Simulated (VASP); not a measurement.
# La3In (Pm-3m) in VASP: further runs

The runs below take La3In through single point, with PBEsol, LDA.

All numbers are computed with VASP 6.6.1; they aren't measurements. Logs are shortened: lines on timing, memory, paths and dates and some standing lists are left out, and cuts for length are marked.

### Step 1. The cell of the first run

It takes space group Pm-3m (No. 221, cubic). The conventional cell has a = 4.971 Å, b = 4.971 Å, c = 4.971 Å, α = 90.00°, β = 90.00°, γ = 90.00°. Within 4.6 Å of La (site symmetry 4/mmm) lie 8 La at 3.51 Å and 4 In at 3.51 Å. In (site symmetry m-3m) has 12 La at 3.51 Å within 4.6 Å.

### Step 2. Single point, PBEsol

The input, INCAR:

```
SYSTEM = La3In
PREC     = Accurate       ! precision mode
ENCUT    = 500            ! plane-wave cutoff, eV
EDIFF    = 1E-6           ! SCF threshold, eV
ISMEAR   = -1             ! smearing method
SIGMA    = 0.1            ! smearing width, eV
LREAL    = .False.        ! projectors in reciprocal space
LASPH    = .True.         ! aspherical terms in the spheres
NELM     = 200            ! most SCF steps
ALGO     = Normal         ! electronic algorithm
ISIF     = 2              ! what is computed and relaxed
LWAVE    = .False.        ! write WAVECAR
LCHARG   = .True.         ! write CHGCAR
GGA      = PS             ! functional
LELF     = .True.         ! ELF
LVHAR    = .True.       
NBANDS   = 31             ! bands
GGA_COMPAT= .False.      
LMAXMIX  = 6              ! l up to which the mixer works
```

The input, KPOINTS:

```
Automatic mesh
0
Gamma
  5 5 5
  0 0 0
```

The input, POSCAR:

```
La3In
1.0
    4.9707080285      0.0000000000      0.0000000000
    0.0000000000      4.9707080285      0.0000000000
    0.0000000000      0.0000000000      4.9707080285
La In
3 1
Direct
    0.0000000000      0.5000000000      0.5000000000
    0.5000000000      0.0000000000      0.5000000000
    0.5000000000      0.5000000000      0.0000000000
    0.0000000000      0.0000000000      0.0000000000
```

Potentials or basis: VASP PAW PBE potentials, release 64 (La, In_d).

Launch:

```sh
cat potpaw_PBE.64/La/POTCAR potpaw_PBE.64/In_d/POTCAR > POTCAR
mpirun -np 1 vasp_std > vasp.out
```

OUTCAR:

```text
SYSTEM = La3In
   PREC = Accurate
   ENCUT = 500
   EDIFF = 1E-6
   ISMEAR = -1
   LREAL = .False.
   LASPH = .True.
   NELM = 200
   ISIF = 2
   GGA = PS

 ion  position               nearest neighbor table
   1  0.000  0.500  0.500-   2 3.51   3 3.51   4 3.51   3 3.51   4 3.51   2 3.51   4 3.51   4 3.51
                             2 3.51   3 3.51   3 3.51   2 3.51
   2  0.500  0.000  0.500-   1 3.51   3 3.51   4 3.51   3 3.51   4 3.51   1 3.51   3 3.51   3 3.51
                             1 3.51   4 3.51   4 3.51   1 3.51
   3  0.500  0.500  0.000-   1 3.51   2 3.51   4 3.51   1 3.51   2 3.51   2 3.51   4 3.51   2 3.51
                             1 3.51   4 3.51   1 3.51   4 3.51
   4  0.000  0.000  0.000-   1 3.51   2 3.51   3 3.51   1 3.51   2 3.51   1 3.51   3 3.51   1 3.51
                             2 3.51   3 3.51   2 3.51   3 3.51

  LATTYP: Found a simple cubic cell.
 ALAT       =     4.9707080285

  Lattice vectors:

 A1 = (   4.9707080285,   0.0000000000,   0.0000000000)
 A2 = (   0.0000000000,   4.9707080285,   0.0000000000)
 A3 = (   0.0000000000,   0.0000000000,   4.9707080285)

Analysis of symmetry for initial positions (statically):
=====================================================================
 Subroutine PRICEL returns:
 Original cell was already a primitive cell.

 Routine SETGRP: Setting up the symmetry group for a
 simple cubic supercell.

 Subroutine GETGRP returns: Found 48 space group operations
 (whereof 48 operations were pure point group operations)
 out of a pool of 48 trial point group operations.

The static configuration has the point symmetry O_h .

Analysis of symmetry for dynamics (positions and initial velocities):
=====================================================================
 Subroutine PRICEL returns:
 Original cell was already a primitive cell.

 Routine SETGRP: Setting up the symmetry group for a
 simple cubic supercell.

 Subroutine GETGRP returns: Found 48 space group operations
 (whereof 48 operations were pure point group operations)
 out of a pool of 48 trial point group operations.

The dynamic configuration has the point symmetry O_h .

 Subroutine INISYM returns: Found 48 space group operations
 (whereof 48 operations are pure point group operations),
 and found     1 'primitive' translations

----------------------------------------------------------------------------------------

                                     Primitive cell

  volume of cell :     122.8159

  direct lattice vectors                    reciprocal lattice vectors
     4.970708028  0.000000000  0.000000000     0.201178583  0.000000000  0.000000000
     0.000000000  4.970708028  0.000000000     0.000000000  0.201178583  0.000000000
     0.000000000  0.000000000  4.970708028     0.000000000  0.000000000  0.201178583

  length of vectors
     4.970708028  4.970708028  4.970708028     0.201178583  0.201178583  0.201178583

  position of ions in fractional coordinates (direct lattice)
     0.000000000  0.500000000  0.500000000
     0.500000000  0.000000000  0.500000000
     0.500000000  0.500000000  0.000000000
     0.000000000  0.000000000  0.000000000

  ion indices of the primitive-cell ions
   primitive index   ion index
                 1           1
                 2           2
                 3           3
                 4           4

----------------------------------------------------------------------------------------

 KPOINTS: Automatic mesh

Automatic generation of k-mesh.
 Grid dimensions read from file:
 generate k-points for:    5    5    5

 Generating k-lattice:

  Cartesian coordinates                     Fractional coordinates (reciprocal lattice)
     0.040235717  0.000000000  0.000000000     0.200000000  0.000000000  0.000000000
     0.000000000  0.040235717  0.000000000     0.000000000  0.200000000  0.000000000
     0.000000000  0.000000000  0.040235717     0.000000000  0.000000000  0.200000000

  Length of vectors
     0.040235717  0.040235717  0.040235717

  Shift w.r.t. Gamma in fractional coordinates (k-lattice)
     0.000000000  0.000000000  0.000000000

 Subroutine IBZKPT returns following result:
 ===========================================

 Found     10 irreducible k-points:

 Following reciprocal coordinates:
            Coordinates               Weight
  0.000000  0.000000  0.000000      1.000000
  0.200000  0.000000  0.000000      6.000000
  0.400000  0.000000  0.000000      6.000000
  0.200000  0.200000  0.000000     12.000000
  0.400000  0.200000  0.000000     24.000000
  0.400000  0.400000  0.000000     12.000000
  0.200000  0.200000  0.200000      8.000000
  0.400000  0.200000  0.200000     24.000000
  0.400000  0.400000  0.200000     24.000000
  0.400000  0.400000  0.400000      8.000000
   k-points           NKPTS =     10   k-points in BZ     NKDIM =     10   number of bands    NBANDS=     31
   number of dos      NEDOS =    301   number of ions     NIONS =      4
   total plane-waves  NPLWV =  46656
   dimension x,y,z NGX =    36 NGY =   36 NGZ =   36
   dimension x,y,z NGXF=    72 NGYF=   72 NGZF=   72
   ions per type =               3   1
   NGX,Y,Z   is equivalent  to a cutoff of  12.04, 12.04, 12.04 a.u.
   NGXF,Y,Z  is equivalent  to a cutoff of  24.08, 24.08, 24.08 a.u.
 SYSTEM =  La3In
   PREC   = accura    normal or accurate (medium, high low for compatibility)
   ISTART =      0    job   : 0-new  1-cont  2-samecut
   ICHARG =      2    charge: 1-file 2-atom 10-const
   ISPIN  =      1    spin polarized calculation?
   LNONCOLLINEAR =      F non collinear calculations
   LSORBIT =      F    spin-orbit coupling
   LASPH  =      T    aspherical Exc in radial PAW
   ENCUT  =  500.0 eV  36.75 Ry    6.06 a.u.   9.06  9.06  9.06*2*pi/ulx,y,z
   NELM   =    200;   NELMIN=  2; NELMDL= -5     # of ELM steps
   EDIFF  = 0.1E-05   stopping-criterion for ELM
   LREAL  =      F    real-space projection
   EDIFFG = 0.1E-04   stopping-criterion for IOM
   NSW    =      0    number of steps for IOM
   IBRION =     -1    ionic relax: 0-MD 1-quasi-New 2-CG
   NFREE  =      0    steps in history (QN), initial steepest desc. (CG)
   ISIF   =      2    stress and relaxation
   ISYM   =      2    0-nonsym 1-usesym 2-fastsym
   POTIM  = 0.5000    time-step for ionic-motion
   TEBEG  =    0.0;   TEEND  =   0.0 temperature during run
   PSTRESS=    0.0 pullay stress
   NELECT =      46.0000    total number of electrons
   NUPDOWN=      -1.0000    fix difference up-down
   EMIN   =  10.00;   EMAX   =-10.00  energy-range for DOS
   EFERMI =   0.00;   METHOD = LEGACY
   ISMEAR =    -1;   SIGMA  =   0.10  broadening in eV -4-tet -1-fermi 0-gaus
   EFERMI_NEDOS =   21; number of points for ismear=-14 and -15
   IALGO  =     38    algorithm
   IMIX   =      4    mixing-type and parameters
     AMIX     =   0.40;   BMIX     =  1.00
     AMIX_MAG =   1.60;   BMIX_MAG =  1.00
  volume/ion in A,a.u.               =      30.70       207.20
  Fermi-wavevector in a.u.,A,eV,Ry     =   1.180074  2.230016 18.947124  1.392574
  Thomas-Fermi vector in A             =   2.316373
   LORBIT       =      0    0 simple, 1 ext, 2 COOP (PROOUT), +10 PAW based schemes
   GGA     = PS    functional components
   LHFCALC =     F    Hartree Fock is set to
   AEXX    =    0.0000 exact exchange contribution
   IVDW    =     0    specifies the selected vdW correction
   LEPSILON=     F    determine dielectric tensor
   LRPA    =     F    only Hartree local field effects (RPA)
 non-spin polarized calculation
  energy-cutoff  :      500.00
  volume of cell :      122.82
 maximum number of plane-waves:      3127
   NGX = 19   NGY = 19   NGZ = 19

 number of electron      46.0000001 magnetization

 Free energy of the ion-electron system (eV)
  ---------------------------------------------------
  ext. energy  EPLUGINS =         0.00000000
  ---------------------------------------------------
  free energy    TOTEN  =       -20.41584139 eV

  energy without entropy =      -20.25167689  energy(sigma->0) =      -20.33375914

 E-fermi :   8.6605     XC(G=0): -10.3043

 val. band max:        8.5846456999   @ k =   0.4000   0.4000   0.2000
 cond. band min:       8.7405485475   @ k =   0.4000   0.2000   0.2000
 fundamental gap:      0.1559028476
 Fermi energy:         8.6605196246

 k-point     1 :       0.0000    0.0000    0.0000
  band No.  band energies     occupation
      1     -24.0833      2.00000
      2     -23.6819      2.00000
      3     -23.6819      2.00000
      4      -8.4181      2.00000
      5      -8.4181      2.00000
      6      -8.4181      2.00000
[... 23 lines left out ...]
     30      10.7033      0.00000
     31      10.7213      0.00000

 k-point     2 :       0.2000    0.0000    0.0000
  band No.  band energies     occupation
      1     -24.0506      2.00000
      2     -23.7166      2.00000
      3     -23.6813      2.00000
      4      -8.3458      2.00000
      5      -8.3458      2.00000
      6      -8.3052      2.00000
[... 23 lines left out ...]
     30      10.6977      0.00000
     31      10.7113      0.00000

 k-point     3 :       0.4000    0.0000    0.0000
  band No.  band energies     occupation
      1     -23.9739      2.00000
      2     -23.7964      2.00000
      3     -23.6802      2.00000
      4      -8.1927      2.00000
      5      -8.1927      2.00000
      6      -7.9868      2.00000
[... 23 lines left out ...]
     30      10.5127      0.00000
     31      10.5412      0.00000

 k-point     4 :       0.2000    0.2000    0.0000
  band No.  band energies     occupation
      1     -24.0202      2.00000
      2     -23.7289      2.00000
      3     -23.6999      2.00000
      4      -8.4097      2.00000
      5      -8.2700      2.00000
      6      -8.0916      2.00000
[... 23 lines left out ...]
     30      10.5390      0.00000
     31      10.7358      0.00000

 k-point     5 :       0.4000    0.2000    0.0000
  band No.  band energies     occupation
      1     -23.9477      2.00000
      2     -23.7962      2.00000
      3     -23.7059      2.00000
      4      -8.3077      2.00000
      5      -8.1041      2.00000
      6      -7.9835      2.00000
[... 23 lines left out ...]
     30      10.5145      0.00000
     31      10.6201      0.00000

 k-point     6 :       0.4000    0.4000    0.0000
  band No.  band energies     occupation
      1     -23.8824      2.00000
      2     -23.8032      2.00000
      3     -23.7631      2.00000
      4      -8.3666      2.00000
      5      -8.2365      2.00000
      6      -7.8828      2.00000
[... 23 lines left out ...]
     30      10.5195      0.00000
     31      10.5728      0.00000

 k-point     7 :       0.2000    0.2000    0.2000
  band No.  band energies     occupation
      1     -23.9924      2.00000
      2     -23.7282      2.00000
      3     -23.7282      2.00000
      4      -8.5187      2.00000
      5      -8.0583      2.00000
      6      -8.0583      2.00000
[... 23 lines left out ...]
     30      10.4470      0.00000
     31      10.5537      0.00000

 k-point     8 :       0.4000    0.2000    0.2000
  band No.  band energies     occupation
      1     -23.9256      2.00000
      2     -23.7958      2.00000
      3     -23.7269      2.00000
      4      -8.4999      2.00000
      5      -8.0432      2.00000
      6      -7.9948      2.00000
[... 23 lines left out ...]
     30      10.4924      0.00000
     31      10.6627      0.00000

 k-point     9 :       0.4000    0.4000    0.2000
  band No.  band energies     occupation
      1     -23.8703      2.00000
      2     -23.8023      2.00000
      3     -23.7734      2.00000
      4      -8.6219      2.00000
      5      -8.2516      2.00000
      6      -8.0061      2.00000
[... 23 lines left out ...]
     30      10.5273      0.00000
     31      10.6295      0.00000

 k-point    10 :       0.4000    0.4000    0.4000
  band No.  band energies     occupation
      1     -23.8398      2.00000
      2     -23.8009      2.00000
      3     -23.8009      2.00000
      4      -8.8644      2.00000
      5      -8.2483      2.00000
      6      -8.2294      2.00000
[... 23 lines left out ...]
     30      10.5952      0.00000
     31      10.6169      0.00000

------------------------ aborting loop because EDIFF is reached ----------------------------------------

  FORCE on cell =-STRESS in cart. coord.  units (eV):
  Direction    XX          YY          ZZ          XY          YZ          ZX
  --------------------------------------------------------------------------------------
  -------------------------------------------------------------------------------------
  Total        0.0060569      0.0060569      0.0060569     -0.0000000     -0.0000000     -0.0000000
  in kB        0.0790146      0.0790146      0.0790146     -0.0000000     -0.0000000     -0.0000000
  external PRESSURE =       0.0790146 kB  Pullay stress =       0.0000000 kB

 VOLUME and BASIS-vectors are now :
 -----------------------------------------------------------------------------
  energy-cutoff  :      500.00
  volume of cell :      122.82
      direct lattice vectors                 reciprocal lattice vectors
     4.970708028  0.000000000  0.000000000     0.201178583  0.000000000  0.000000000
     0.000000000  4.970708028  0.000000000     0.000000000  0.201178583  0.000000000
     0.000000000  0.000000000  4.970708028     0.000000000  0.000000000  0.201178583

 POSITION                                       TOTAL-FORCE (eV/Angst)
 -----------------------------------------------------------------------------------
      0.00000      2.48535      2.48535         0.000000      0.000000      0.000000
      2.48535      0.00000      2.48535         0.000000      0.000000      0.000000
      2.48535      2.48535      0.00000         0.000000      0.000000      0.000000
      0.00000      0.00000      0.00000         0.000000      0.000000      0.000000
 -----------------------------------------------------------------------------------
    total drift:                               -0.000000      0.000000      0.000000

  FREE ENERGIE OF THE ION-ELECTRON SYSTEM (eV)
  ---------------------------------------------------
  free  energy   TOTEN  =       -20.4158413928 eV

  energy  without entropy=      -20.2516768857  energy(sigma->0) =      -20.33375914
```

Run time: 73 s. Hardware: 1 thread of Intel Xeon 8481C, shared host; peak memory 0.22 GiB.

Results:

- Free energy: -20.4158 eV
- Pressure: 0.0 GPa
- Band gap on the k mesh: zero (bands 23 and 24 overlap by 1.14 eV)

Caveat: the PAW data sets were made with another functional, which shifts forces and pressure a little; spin-orbit coupling is left out, which moves the levels of the heavy elements.

### Step 3. Single point, LDA

This run uses another cell than the first one, of 29.57 Å³/atom.

The input, INCAR:

```
PREC = Accurate
ENCUT = 500
EDIFF = 1E-6
ISMEAR = -1
SIGMA = 0.1
LREAL = F
LASPH = T
NELM = 200
ALGO = Normal
ISIF = 2
LWAVE = F
LCHARG = T
LELF = T
LVHAR = T
NBANDS = 31
GGA_COMPAT = F
LMAXMIX = 6
```

The input, KPOINTS:

```
regular mesh
0
Gamma
  5 5 5
```

The input, POSCAR:

```
La3In
1.0
    4.9085139574      0.0000000000      0.0000000000
    0.0000000000      4.9085139574      0.0000000000
    0.0000000000      0.0000000000      4.9085139574
La In
3 1
Direct
    0.0000000000      0.5000000000      0.5000000000
    0.5000000000      0.0000000000      0.5000000000
    0.5000000000      0.5000000000      0.0000000000
    0.0000000000      0.0000000000      0.0000000000
```

Potentials or basis: VASP PAW LDA potentials, release 64 (La, In_d).

Launch:

```sh
cat potpaw_LDA.64/La/POTCAR potpaw_LDA.64/In_d/POTCAR > POTCAR
mpirun -np 1 vasp_std > vasp.out
```

It took 47 s on 1 thread of AMD EPYC (Zen 3), shared host; peak memory 0.17 GiB.

It converged, with:

```
Free energy            : -21.4077 eV
Pressure               : 0.0 GPa
Band gap on the k mesh : zero (bands 23 and 24 overlap by 1.23 eV)
```

Levels at points of the mesh, in eV from the Fermi level:
| k point | band 21 | band 22 | band 23 | band 24 | band 25 | band 26 |
| --- | --- | --- | --- | --- | --- | --- |
| (0.00, 0.00, 0.00) | -1.01 | -1.01 | -1.01 | -1.01 | 0.84 | 0.84 |

Caveat: spin-orbit coupling is left out, which moves the levels of the heavy elements.

The gap in the log of VASP goes by the Fermi energy; the results here count the filled bands.